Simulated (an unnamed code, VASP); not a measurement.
**Cross-check of MgTe between VASP and the unnamed code**

One calculation is typed for both programs; each brings its own data sets and cutoff. How far apart do they land?

Program: the unnamed code. Level of theory: plane waves, with VASP 6.6.1 beside it; band structure at HSE06, spin-orbit coupling. Results are calculated unless marked as measured.

### Step 1. The structure

The structure is cubic, space group F-43m (No. 216). Conventional cell: a = 6.464 Å, b = 6.464 Å, c = 6.464 Å, α = 90.00°, β = 90.00°, γ = 90.00°. Te has 4 Mg at 2.80 Å nearest. Nearest to Mg lie 4 Te at 2.80 Å. Farther neighbours and most contacts between anions are not listed.

Structure file:

```cif
data_structure
_symmetry_space_group_name_H-M 'P 1'
_symmetry_Int_Tables_number 1
_cell_length_a 4.5707
_cell_length_b 4.5707
_cell_length_c 4.5707
_cell_angle_alpha 60.000
_cell_angle_beta 60.000
_cell_angle_gamma 60.000
_cell_volume 67.52
loop_
_atom_site_label
_atom_site_type_symbol
_atom_site_fract_x
_atom_site_fract_y
_atom_site_fract_z
_atom_site_occupancy
Te1 Te 0.25000 0.25000 0.25000 1
Mg2 Mg 0.00000 0.00000 0.00000 1
```

### Step 2. The unnamed code: band structure, HSE06, spin-orbit coupling

The unnamed code runs on its fully relativistic PAW (standard-fr) files.

The same path points are solved in both programs, so levels can be compared one by one.

File input.yaml:

```yaml
crystal:
  lattice:
    - [0.0, 3.2319988239, 3.2319988239]
    - [3.2319988239, 0.0, 3.2319988239]
    - [3.2319988239, 3.2319988239, 0.0]
  atoms:
    - { symbol: Te, position: [0.25, 0.25, 0.25] }
    - { symbol: Mg, position: [0.0, 0.0, 0.0] }
hamiltonian:
  xc: { exchange: pbe, correlation: pbe, exx: { coeff: 0.25, omega: 0.2 } }
  pseudopotentials: { kind: paw_fr }
magnetization:
  noncollinear: true
  spin_orbit: true
kpoints:
  mp_grid: { grid: [4, 4, 4] }
  band_path:
    path:
      - [0.0, 0.0, 0.0]
      - [0.5, 0.0, 0.5]
      - [0.5, 0.22222, 0.72222]
      - [0.40278, 0.34722, 0.75]
      - [0.125, 0.125, 0.25]
      - [0.27778, 0.27778, 0.27778]
      - [0.55556, 0.38889, 0.55556]
      - [0.58333, 0.25, 0.66667]
      - [0.5, 0.30556, 0.69444]
      - [0.48611, 0.48611, 0.52778]
      - [0.625, 0.25, 0.625]
      - [0.5, 0.0, 0.5]
    npoints: 1
scf:
  occupations: { method: gaussian, width: 0.03 }
  n_extra_bands: 14
output:
  forces: true
  stress: true
  eigenvalues: true
```

The run is started by

```console
$ dft run input.yaml --threads 4 --pin off --max-ram 9216MiB --backend cpu --events-out ev --progress --plain --runs-dir out
```

Numbers of over 12 decimals in the logs are rounded to 6 here.

The log of the run:

```text
Warning: output.stress: scf.convergence.dr2_threshold = 1e-7 eV (the SCF's general default) is looser than the 2e-10 eV advised for a printed stress (1e-10 eV for each atom of the cell: 2). What an SCF threshold leaves in a stress goes as its square root, and in the free energy as the threshold itself, and one threshold admits the most on a small cell: [figures from the program's tests cut] Set scf.convergence.dr2_threshold to 2e-10 eV or tighter. The threshold is an SCF's pass mark: one that does not reach it within its budget of iterations ends unconverged, or closes short of it on a stop that the run arms, and scf.convergence.dr2_threshold's page says what that costs each kind of run
Warning: output.stress: scf.exx.energy_threshold = 1e-6 eV is looser than the 2e-8 eV advised for a stress under a hybrid functional (1e-8 eV for each atom of the cell: 2). Every SCF of the exchange loop can meet its threshold on dr2 while the loop round them stops early: no threshold on dr2 bounds what that leaves in the stress. Set scf.exx.energy_threshold to 2e-8 eV or tighter. The threshold is the loop's pass mark: a loop that does not reach it within its budget of cycles ends unconverged, and scf.exx.energy_threshold's page has the law
scf.n_extra_bands = 14 over 26 filled bands (N_el = 26.0): the run solves 40 bands
Engine: dft, aarch64-unknown-linux-gnu
Pseudopotentials: kind: paw_fr
Pseudopotential: Te, paw_fr, valence charge 16, recommended cutoff 420 eV (normal), Te.paw#standard-fr
Pseudopotential: Mg, paw_fr, valence charge 10, recommended cutoff 420 eV (normal), Mg.paw#standard-fr
Functional definition: unnamed
  parameter a_1 = 0.25
  parameter omega_1 = 0.2/angstrom
  exchange = pbe_x + (-a_1)*pbe_x_sr(omega_1) + a_1*exact_x_sr(omega_1)
  correlation = pbe_c
non-collinear run that drives no moment, with spin-orbit: no starting moment large enough to seed its density (crystal.atoms[].spin), no starting occupations that ask for one, no magnetisation constraint and no magnetic field, so the semilocal B_xc is pinned to zero
Crystal: 2 atoms, lattice volume = 67.522 Å³
Basis set: ecut = 420 eV, 1363 PW (Γ), exchange–correlation on 64×64×64 points (8 copies of the dense FFT grid, shifted against one another)
Bands: 40, of which v1, the nominal top of the filled ones, is band 26 counted from 1 (25 counted from 0)
Symmetry: 24 space group operations + 24 with time reversal
Magnetic group: BNS 216.75 (UNI 1577), of the structure as read, at distance tolerance 4.1e-5 Å
k-points: 8 of 64 (time reversal used)
Projection manifold: j_resolved (fully-relativistic pseudo-atomic orbitals)
Non-local potential: Te, projectors of the file, l = 0: 2, l = 1: 4, l = 2: 4, l = 3: 4
Non-local potential: Mg, projectors of the file, l = 0: 3, l = 1: 4, l = 2: 2
PAW form: soft (Blöchl's): semilocal exchange-correlation on the pseudo side does not see the compensation charge
PAW frozen core: Te, regenerated for the run's functional, and the local potential with it (the file was generated under x = pbe(κ = 0.804, μ = 0.219515), c = pbe(β = 0.066725))
PAW frozen core: Mg, regenerated for the run's functional, and the local potential with it (the file was generated under x = pbe(κ = 0.804, μ = 0.219515), c = pbe(β = 0.066725))
PAW one-centre angular grid: Te, 590 points (default); XC on 96 Gauss nodes
PAW one-centre angular grid: Mg, 110 points (default); XC on 160 Gauss nodes
Initial density: superposition of atomic densities (chi_scale 0.1, normalization cell, long waves kept (reshape's long-wave potential 0.00 eV rms))
Initial wavefunctions: pseudopotential atomic-orbital guess
Functional: x = pbe(κ = 0.804, μ = 0.219515), c = pbe(β = 0.066725), warm-up for x = pbe(κ = 0.804, μ = 0.219515) + 0.25 (exact − pbe) at short range (hse, ω = 0.2 Å⁻¹), c = pbe(β = 0.066725)
SCF iter   1: F=—  HF=-8908.273938 eV  |F-HF|=—  |Δ(HF+E_count)|=         —  Δρ=2.81e-2  dr2=3.88e-1  dr2_m=0.00e0 (ungated)  ethr=1.00e-1  |M|=0.00e0 ∫|m|=0.00e0 μB  |m|>n=0.0e0 m-floor=0.0e0 τ_xc=0.0e0  β_m=0.30  ⟨swp⟩=7.1  Hψ=1170  notcnv=0
preconditioner: auto → none  [insulator: Δε(μ)=1.962 eV  Ē_g=10.923 eV  σ=0.030 eV  W_gap=1.00  n_scr=14 (ndim 8)  ℏωp=12.8 eV  f_vac=0.033  D(μ)=0.00/eV (n_scr^D=0)]
SCF iter   2: F=—  HF=-8908.231613 eV  |F-HF|=—  |Δ(HF+E_count)|=   4.23e-2  Δρ=1.76e-2  dr2=1.58e-1  dr2_m=0.00e0 (ungated)  ethr=1.49e-3  |M|=0.00e0 ∫|m|=0.00e0 μB  |m|>n=0.0e0 m-floor=0.0e0 τ_xc=0.0e0  β_m=0.53  ⟨swp⟩=4.1  Hψ=781  notcnv=0  defer=14
iter 3 solved again at ethr=1.46e-5 eV; its pass at ethr=6.06e-4 eV (dr2=3.79e-3 eV) is discarded
SCF iter   3: F=—  HF=-8908.234632 eV  |F-HF|=—  |Δ(HF+E_count)|=   3.02e-3  Δρ=2.74e-3  dr2=3.85e-3  dr2_m=0.00e0 (ungated)  ethr=1.46e-5  |M|=0.00e0 ∫|m|=0.00e0 μB  |m|>n=0.0e0 m-floor=0.0e0 τ_xc=0.0e0  β_m=0.57  ⟨swp⟩=4.4  Hψ=1573  notcnv=0  defer=17
SCF iter   4: F=-8908.236775 eV  HF=-8908.236640 eV  |F-HF|=1.34e-4  |Δ(HF+E_count)|=   2.01e-3  Δρ=5.61e-4  dr2=1.82e-4  dr2_m=0.00e0 (ungated)  ethr=1.46e-5  |M|=0.00e0 ∫|m|=0.00e0 μB  |m|>n=0.0e0 m-floor=0.0e0 τ_xc=0.0e0  ⟨swp⟩=3.9  Hψ=725  notcnv=0  defer=11
SCF 1 stopped early in 4 iterations: F = -8908.236775 eV  dr2 = 1.82e-4
[...]
Frozen-core exchange: fock
SCF iter   1: F=—  HF=-8908.370215 eV  |F-HF|=—  |Δ(HF+E_count)|=         —  Δρ=3.41e-3  dr2=5.45e-3  dr2_m=0.00e0 (ungated)  ethr=7.01e-6  |M|=0.00e0 ∫|m|=0.00e0 μB  |m|>n=0.0e0 m-floor=0.0e0 τ_xc=0.0e0  β_m=0.30  ⟨swp⟩=8.4  Hψ=1458  notcnv=0
preconditioner: auto → none  [insulator: Δε(μ)=2.970 eV  Ē_g=12.287 eV  σ=0.030 eV  W_gap=1.00  n_scr=14 (ndim 8)  ℏωp=12.8 eV  f_vac=0.113  D(μ)=0.00/eV (n_scr^D=0)]
SCF iter   2: F=—  HF=-8908.369032 eV  |F-HF|=—  |Δ(HF+E_count)|=   1.18e-3  Δρ=1.54e-3  dr2=1.53e-3  dr2_m=0.00e0 (ungated)  ethr=7.01e-6  |M|=0.00e0 ∫|m|=0.00e0 μB  |m|>n=0.0e0 m-floor=0.0e0 τ_xc=0.0e0  β_m=0.51  ⟨swp⟩=3.0  Hψ=680  notcnv=0
SCF iter   3: F=—  HF=-8908.368300 eV  |F-HF|=—  |Δ(HF+E_count)|=   7.32e-4  Δρ=2.64e-4  dr2=2.98e-4  dr2_m=0.00e0 (ungated)  ethr=3.98e-6  |M|=0.00e0 ∫|m|=0.00e0 μB  |m|>n=0.0e0 m-floor=0.0e0 τ_xc=0.0e0  β_m=0.55  ⟨swp⟩=3.0  Hψ=648  notcnv=0
SCF iter   4: F=—  HF=-8908.371144 eV  |F-HF|=—  |Δ(HF+E_count)|=   2.84e-3  Δρ=3.29e-4  dr2=4.52e-5  dr2_m=0.00e0 (ungated)  ethr=1.29e-7  |M|=0.00e0 ∫|m|=0.00e0 μB  |m|>n=0.0e0 m-floor=0.0e0 τ_xc=0.0e0  β_m=0.55  ⟨swp⟩=4.5  Hψ=966  notcnv=0
SCF iter   5: F=—  HF=-8908.371133 eV  |F-HF|=—  |Δ(HF+E_count)|=   1.09e-5  Δρ=4.41e-5  dr2=3.63e-6  dr2_m=0.00e0 (ungated)  ethr=1.29e-7  |M|=0.00e0 ∫|m|=0.00e0 μB  |m|>n=0.0e0 m-floor=0.0e0 τ_xc=0.0e0  β_m=0.64  ⟨swp⟩=3.0  Hψ=593  notcnv=0
SCF iter   6: F=-8908.371161 eV  HF=-8908.371161 eV  |F-HF|=5.68e-8  |Δ(HF+E_count)|=   2.84e-5  Δρ=3.00e-5  dr2=3.78e-7  dr2_m=0.00e0 (ungated)  ethr=2.96e-9  |M|=0.00e0 ∫|m|=0.00e0 μB  |m|>n=0.0e0 m-floor=0.0e0 τ_xc=0.0e0  ⟨swp⟩=4.8  Hψ=1027  notcnv=0  defer=2
SCF 2 stopped early in 6 iterations: F = -8908.371161 eV  dr2 = 3.78e-7
hybrid outer 1: dexx = +3.113e-3 eV, tail = 6.60e-5 eV
Projection manifold: j_resolved (fully-relativistic pseudo-atomic orbitals)
Exchange kernel: α = 0.2500, screened, ω = 0.2000 Å⁻¹, Wigner–Seitz truncation, v(0) = 1120.4999 eV·Å³, q-mesh 4×4×4, nearest image of the exchange supercell L = 18.28 Å, pair-density grid 18×18×18, without the augmentation charges, whose exchange is taken in its separable form by FFT convolution over the k-point mesh (sized by the pseudopotential files, 25×25×25 at the most), smooth part of the exact exchange by density-matrix convolution
Frozen-core exchange: fock
SCF iter   1: F=—  HF=-8908.371165 eV  |F-HF|=—  |Δ(HF+E_count)|=         —  Δρ=3.22e-5  dr2=8.91e-7  dr2_m=0.00e0 (ungated)  ethr=1.27e-6  |M|=0.00e0 ∫|m|=0.00e0 μB  |m|>n=0.0e0 m-floor=0.0e0 τ_xc=0.0e0  β_m=0.30  ⟨swp⟩=4.8  Hψ=698  notcnv=0
preconditioner: auto → none  [insulator: Δε(μ)=3.013 eV  Ē_g=12.283 eV  σ=0.030 eV  W_gap=1.00  n_scr=14 (ndim 8)  ℏωp=12.8 eV  f_vac=0.117  D(μ)=0.00/eV (n_scr^D=0)]
SCF iter   2: F=—  HF=-8908.371165 eV  |F-HF|=—  |Δ(HF+E_count)|=   3.68e-7  Δρ=1.17e-5  dr2=8.97e-8  dr2_m=0.00e0 (ungated)  ethr=3.33e-9  |M|=0.00e0 ∫|m|=0.00e0 μB  |m|>n=0.0e0 m-floor=0.0e0 τ_xc=0.0e0  β_m=0.65  ⟨swp⟩=3.5  Hψ=742  notcnv=0
SCF iter   3: F=—  HF=-8908.371165 eV  |F-HF|=—  |Δ(HF+E_count)|=   1.12e-9  Δρ=3.81e-6  dr2=3.01e-8  dr2_m=0.00e0 (ungated)  ethr=2.45e-10  |M|=0.00e0 ∫|m|=0.00e0 μB  |m|>n=0.0e0 m-floor=0.0e0 τ_xc=0.0e0  β_m=0.64  ⟨swp⟩=3.1  Hψ=642  notcnv=0
SCF iter   4: F=-8908.371165 eV  HF=-8908.371165 eV  |F-HF|=1.58e-9  |Δ(HF+E_count)|=   1.19e-7  Δρ=2.24e-6  dr2=1.99e-9  dr2_m=0.00e0 (ungated)  ethr=6.89e-11  |M|=0.00e0 ∫|m|=0.00e0 μB  |m|>n=0.0e0 m-floor=0.0e0 τ_xc=0.0e0  ⟨swp⟩=4.9  Hψ=914  notcnv=0  defer=6
SCF 3 converged in 4 iterations: F = -8908.371165 eV  dr2 = 1.99e-9
  Residual-converged pass: ⟨swp⟩=3.0  Hψ=528  notcnv=0  max |occ|·‖R‖ = 2.4e-6 eV (tolerance 2.4e-6 eV)  dr2=1.98e-9  dr2_m=0.00e0 (ungated)  dr2_onsite=1.24e-9  max |Δocc| = 0.0e0
hybrid outer 2: dexx = +1.484e-7 eV, tail = 2.00e-8 eV, Δε = 1.75e-3 eV (about 8.35e-5 eV left of the loop's levels)
NSCF: frozen V_eff on 12 k-points
hybrid SCF converged: 2 outer / 10 inner (+4 warm-up), last move |dexx| = 1.48e-7 eV, tail = 2.00e-8 eV
Magnetization: |M| = 0.0000 μB,  M = (+0.0000, +0.0000, +0.0000) μB
Absolute magnetization: 0.0000 μB (∫|m|)
  site 0: m = (+0.0000, +0.0000, +0.0000) μB, |m| = 0.0000 μB  (R = 1.15 Å)
  site 1: m = (+0.0000, +0.0000, +0.0000) μB, |m| = 0.0000 μB  (R = 1.15 Å)
Free energy (F): -8908.371165 eV
Frozen-core exchange: fock
Harris-Foulkes:  -8908.371165 eV  (|F-HF|=1.58e-9)
Internal energy: -8908.371165 eV  (E = F + TS)
E sigma→0 (E₀):  -8908.371165 eV
Fermi energy:    5.553770 eV
--- Per-component energies (eV) ---
  E_band       = -735.725726
  E_kinetic    = 256.632237
  E_local      = -3310.525022  (includes V_loc(G=0)·N_el)
  E_nonlocal   = -215.739803
  E_hartree    = 1577.577028
  E_xc         = -123.899645
  E_vxc        = -114.132535  (∫ρ·V_xc dr)
  E_exx        = -97.028512  (= α·E_x^exact, valence–valence)
  E_paw        = -4891.334069  (= ΣΔE_a)
  E_vpaw       = -313.058701  (= ΣTr[D̂ρ^β])
  E_aug_tail   = -0.000215  (compensation charges beyond the density's cutoff)
  E_ewald      = -2103.844226
  E_core_change = -0.208937  (= ΣΔE_core)
  E_smearing   = -0.000000  (= −TS)
  E_closure    = -0.000001  (closes the sum)
  Σ components = -8908.371165   (vs F -8908.371165, Δ=0.00e0)
--- Forces (eV/Å), atoms counted from 1 ---
  atom   1  Te     0.00000000    -0.00000000    -0.00000000
  atom   2  Mg     0.00000000    -0.00000000     0.00000000
  max |Σ_I F_I| component: 1.86e-16 eV/Å
--- Stress (GPa, compression-positive) ---
        0.112678      -0.000000      -0.000000
        0.000000       0.112678       0.000000
       -0.000000       0.000000       0.112678
  P = ⅓ Tr σ = 0.1127 GPa (1.127 kbar)
--- Band table (eV; the first three rows and the last of 8) ---
  k-point 0: bands = [... 22 lower, 4.0474, 4.0474, 4.0474, 4.0474, 7.0599, 7.0599, 10.1536, 10.1536, ... 10 higher]
  k-point 1: bands = [... 22 lower, 3.2665, 3.2665, 3.7897, 3.7898, 8.1000, 8.1000, 10.4874, 10.4874, ... 10 higher]
  k-point 2: bands = [... 22 lower, 3.0321, 3.0321, 3.5704, 3.5704, 7.8430, 7.8430, 10.1930, 10.1930, ... 10 higher]
  k-point 7: bands = [... 22 lower, 1.4140, 1.9294, 2.2452, 2.3089, 9.1092, 9.1221, 10.2935, 10.5251, ... 10 higher]
```

Run time: 2 min. Hardware: 4 threads of Arm Neoverse V1, shared host; peak memory 1.3 GiB.

Reading the cycles: dr2 is the Hartree energy of the density residual (eV), the measure of convergence; HF is the Harris–Foulkes estimate of the energy, which meets the free energy F at convergence.

[end of part 1 of 2]

[Lines on the potential files, build, host, timing and source positions are cut from VASP's logs without a mark.]

[Logs are printed without paths, hosts, clocks, repeated set-up lines and the standing remarks that a program may print on its own settings, such as how far it seeks lower states.]

[Hosts, paths, dates, database ids (printed as entryN), source tags and the programs' standing remarks are cut or masked in the printed files.]
